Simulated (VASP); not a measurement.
# ScPt (P1) in VASP: single point with PBEsol

Aim: the single point of ScPt with PBEsol.

Program: VASP 6.6.1. These are calculated values, not measurements. Logs are shortened: lines on timing, memory, paths and dates and some standing lists are left out, and cuts for length are marked.

### Step 1. The cell of the first run

The typed cell holds 2 atoms: a = 3.251 Å, b = 3.238 Å, c = 3.264 Å, α = 90.09°, β = 89.33°, γ = 88.75°.

### Step 2. Single point, PBEsol

File INCAR:

```
SYSTEM = ScPt
ALGO = Normal
EDIFF = 1E-6
ENCUT = 570
GGA = PS
GGA_COMPAT = .FALSE.
ISIF = 2
ISMEAR = 0
LASPH = .TRUE.
LCHARG = .TRUE.
LELF = .TRUE.
LREAL = .FALSE.
LVHAR = .TRUE.
LWAVE = .FALSE.
NBANDS = 22
NELM = 120
PREC = Accurate
SIGMA = 0.1
```

File KPOINTS:

```
k-points
0
G
  1 1 1
  0 0 0
```

File POSCAR:

```
ScPt
1.0
    3.2508822450      0.0354265446      0.0191802370
    0.0354265446      3.2379174863     -0.0026904516
    0.0191802370     -0.0026904516      3.2637264615
Sc Pt
1 1
Direct
    0.5123731138      0.4911545479      0.5781365339
    0.0250123417     -0.0508557917     -0.0013155862
```

Potentials or basis: VASP PAW PBE potentials, release 64 (Sc_sv, Pt_sv_GW).

The run is started by

```
> cat potpaw_PBE.64/Sc_sv/POTCAR potpaw_PBE.64/Pt_sv_GW/POTCAR > POTCAR
> mpirun -np 1 vasp_gam > vasp.out
```

OUTCAR:

```text
SYSTEM = ScPt
   EDIFF = 1E-6
   ENCUT = 570
   GGA = PS
   ISIF = 2
   ISMEAR = 0
   LASPH = .TRUE.
   LREAL = .FALSE.
   NELM = 120
   PREC = Accurate

 ion  position               nearest neighbor table
   1  0.512  0.491  0.578-   2 2.54   2 2.65   2 2.75   2 2.77   2 2.87   2 2.93   2 3.04   2 3.06

   2  0.025  0.949  0.999-   1 2.54   1 2.65   1 2.75   1 2.77   1 2.87   1 2.93   1 3.04   1 3.06

  LATTYP: Found a triclinic cell.
 ALAT       =     3.2381124018
 B/A-ratio  =     1.4324435926
 C/A-ratio  =     1.7184635241
 COS(alpha) =     0.0009126869
 COS(beta)  =     0.5682273594
 COS(gamma) =     0.7134092786

  Lattice vectors:

 A1 = (  -0.0354265446,  -3.2379174863,   0.0026904516)
 A2 = (  -3.2863087896,  -3.2733440309,  -0.0164897854)
 A3 = (   3.1962754634,  -3.1998004901,  -3.2418557729)

Analysis of symmetry for initial positions (statically):
=====================================================================
 Subroutine PRICEL returns:
 Original cell was already a primitive cell.

 Routine SETGRP: Setting up the symmetry group for a
 triclinic supercell.

 Subroutine GETGRP returns: Found  1 space group operations
 (whereof  1 operations were pure point group operations)
 out of a pool of  2 trial point group operations.

The static configuration has the point symmetry C_1 .

Analysis of symmetry for dynamics (positions and initial velocities):
=====================================================================
 Subroutine PRICEL returns:
 Original cell was already a primitive cell.

 Routine SETGRP: Setting up the symmetry group for a
 triclinic supercell.

 Subroutine GETGRP returns: Found  1 space group operations
 (whereof  1 operations were pure point group operations)
 out of a pool of  2 trial point group operations.

The dynamic configuration has the point symmetry C_1 .

 Subroutine INISYM returns: Found  1 space group operations
 (whereof  1 operations are pure point group operations),
 and found     1 'primitive' translations

----------------------------------------------------------------------------------------

                                     Primitive cell

  volume of cell :      34.3490

[... 57 lines left out ...]
   ICHARG =      2    charge: 1-file 2-atom 10-const
   ISPIN  =      1    spin polarized calculation?
   LNONCOLLINEAR =      F non collinear calculations
   LSORBIT =      F    spin-orbit coupling
   LASPH  =      T    aspherical Exc in radial PAW
   ENCUT  =  570.0 eV  41.89 Ry    6.47 a.u.   6.33  6.30  6.35*2*pi/ulx,y,z
   NELM   =    120;   NELMIN=  2; NELMDL= -5     # of ELM steps
   EDIFF  = 0.1E-05   stopping-criterion for ELM
   LREAL  =      F    real-space projection
   EDIFFG = 0.1E-04   stopping-criterion for IOM
   NSW    =      0    number of steps for IOM
   IBRION =     -1    ionic relax: 0-MD 1-quasi-New 2-CG
   NFREE  =      0    steps in history (QN), initial steepest desc. (CG)
   ISIF   =      2    stress and relaxation
   ISYM   =      2    0-nonsym 1-usesym 2-fastsym
   POTIM  = 0.5000    time-step for ionic-motion
   TEBEG  =    0.0;   TEEND  =   0.0 temperature during run
   PSTRESS=    0.0 pullay stress
   NELECT =      29.0000    total number of electrons
   NUPDOWN=      -1.0000    fix difference up-down
   EMIN   =  10.00;   EMAX   =-10.00  energy-range for DOS
   EFERMI =   0.00;   METHOD = LEGACY
   ISMEAR =     0;   SIGMA  =   0.10  broadening in eV -4-tet -1-fermi 0-gaus
   EFERMI_NEDOS =   21; number of points for ismear=-14 and -15
   IALGO  =     38    algorithm
   IMIX   =      4    mixing-type and parameters
     AMIX     =   0.40;   BMIX     =  1.00
     AMIX_MAG =   1.60;   BMIX_MAG =  1.00
  volume/ion in A,a.u.               =      17.17       115.90
  Fermi-wavevector in a.u.,A,eV,Ry     =   1.547283  2.923940 32.573482  2.394083
  Thomas-Fermi vector in A             =   2.652398
   LORBIT       =      0    0 simple, 1 ext, 2 COOP (PROOUT), +10 PAW based schemes
   GGA     = PS    functional components
   LHFCALC =     F    Hartree Fock is set to
   AEXX    =    0.0000 exact exchange contribution
   IVDW    =     0    specifies the selected vdW correction
   LEPSILON=     F    determine dielectric tensor
   LRPA    =     F    only Hartree local field effects (RPA)
 non-spin polarized calculation
 Gauss-broadening in eV      SIGMA  =   0.10
  energy-cutoff  :      570.00
  volume of cell :       34.35
 maximum number of plane-waves:       518
 NGX is ok and might be reduce to    28
   NGX = 13   NGY = 13   NGZ = 13

 number of electron      29.0000003 magnetization

 Free energy of the ion-electron system (eV)
  ---------------------------------------------------
  ext. energy  EPLUGINS =         0.00000000
  ---------------------------------------------------
  free energy    TOTEN  =       -21.43833930 eV

  energy without entropy =      -21.37108091  energy(sigma->0) =      -21.40471010

 E-fermi :   9.6622     XC(G=0): -12.3635

 val. band max:        5.3184218511   @ k =   0.0000   0.0000   0.0000
 cond. band min:       9.6685547071   @ k =   0.0000   0.0000   0.0000
 fundamental gap:      4.3501328561
 Fermi energy:         9.6622487254

 k-point     1 :       0.0000    0.0000    0.0000
  band No.  band energies     occupation
      1     -90.6430      2.00000
      2     -44.9323      2.00000
      3     -44.8341      2.00000
      4     -44.6263      2.00000
      5     -40.4673      2.00000
      6     -19.4191      2.00000
[... 14 lines left out ...]
     21      15.7244      0.00000
     22      16.0658      0.00000

------------------------ aborting loop because EDIFF is reached ----------------------------------------

  FORCE on cell =-STRESS in cart. coord.  units (eV):
  Direction    XX          YY          ZZ          XY          YZ          ZX
  --------------------------------------------------------------------------------------
  -------------------------------------------------------------------------------------
  Total       -3.5352895     -4.6429896     -7.1618786      0.2008243     -0.4773469      0.2613540
  in kB     -164.9005045   -216.5682152   -334.0595988      9.3672743    -22.2654297     12.1906301
  external PRESSURE =    -238.5094395 kB  Pullay stress =       0.0000000 kB

 VOLUME and BASIS-vectors are now :
 -----------------------------------------------------------------------------
  energy-cutoff  :      570.00
  volume of cell :       34.35
      direct lattice vectors                 reciprocal lattice vectors
     3.250882245  0.035426545  0.019180237     0.307656187 -0.003367617 -0.001810807
     0.035426545  3.237917486 -0.002690452    -0.003367617  0.308877557  0.000274414
     0.019180237 -0.002690452  3.263726462    -0.001810807  0.000274414  0.306409095

 POSITION                                       TOTAL-FORCE (eV/Angst)
 -----------------------------------------------------------------------------------
      1.69415      1.60691      1.89539         0.371269     -0.852729      0.332657
      0.13409      3.07145      3.25736        -0.371269      0.852729     -0.332657
 -----------------------------------------------------------------------------------
    total drift:                               -0.000165     -0.000039     -0.000202

  FREE ENERGIE OF THE ION-ELECTRON SYSTEM (eV)
  ---------------------------------------------------
  free  energy   TOTEN  =       -21.4383392993 eV

  energy  without entropy=      -21.3710809074  energy(sigma->0) =      -21.40471010
```

Wall time 5.7 s (1 thread of AMD EPYC 7R13 (Zen 3), shared host); peak memory 0.12 GiB.

Results:

* Free energy: -21.4383 eV
* Pressure: -23.9 GPa
* Largest force: 0.988 eV/Å
* Band gap on the k mesh: zero (an odd number of electrons rules out a gap without spin polarisation)

Forces on the atoms (eV/Å):
```
Sc   0.371 -0.853  0.333
Pt  -0.371  0.853 -0.333
```

Stress tensor (GPa, compression positive):
```
-16.49   0.94   1.22
  0.94 -21.66  -2.23
  1.22  -2.23 -33.41
```

Caveat: the k points lie up to 1.94 Å⁻¹ apart, too coarse for converged energies and pressures of a metal; the PAW data sets were made with another functional, which shifts forces and pressure a little; spin-orbit coupling is left out, which moves the levels of the heavy elements.

The gap in the log of VASP goes by the Fermi energy; the results here count the filled bands.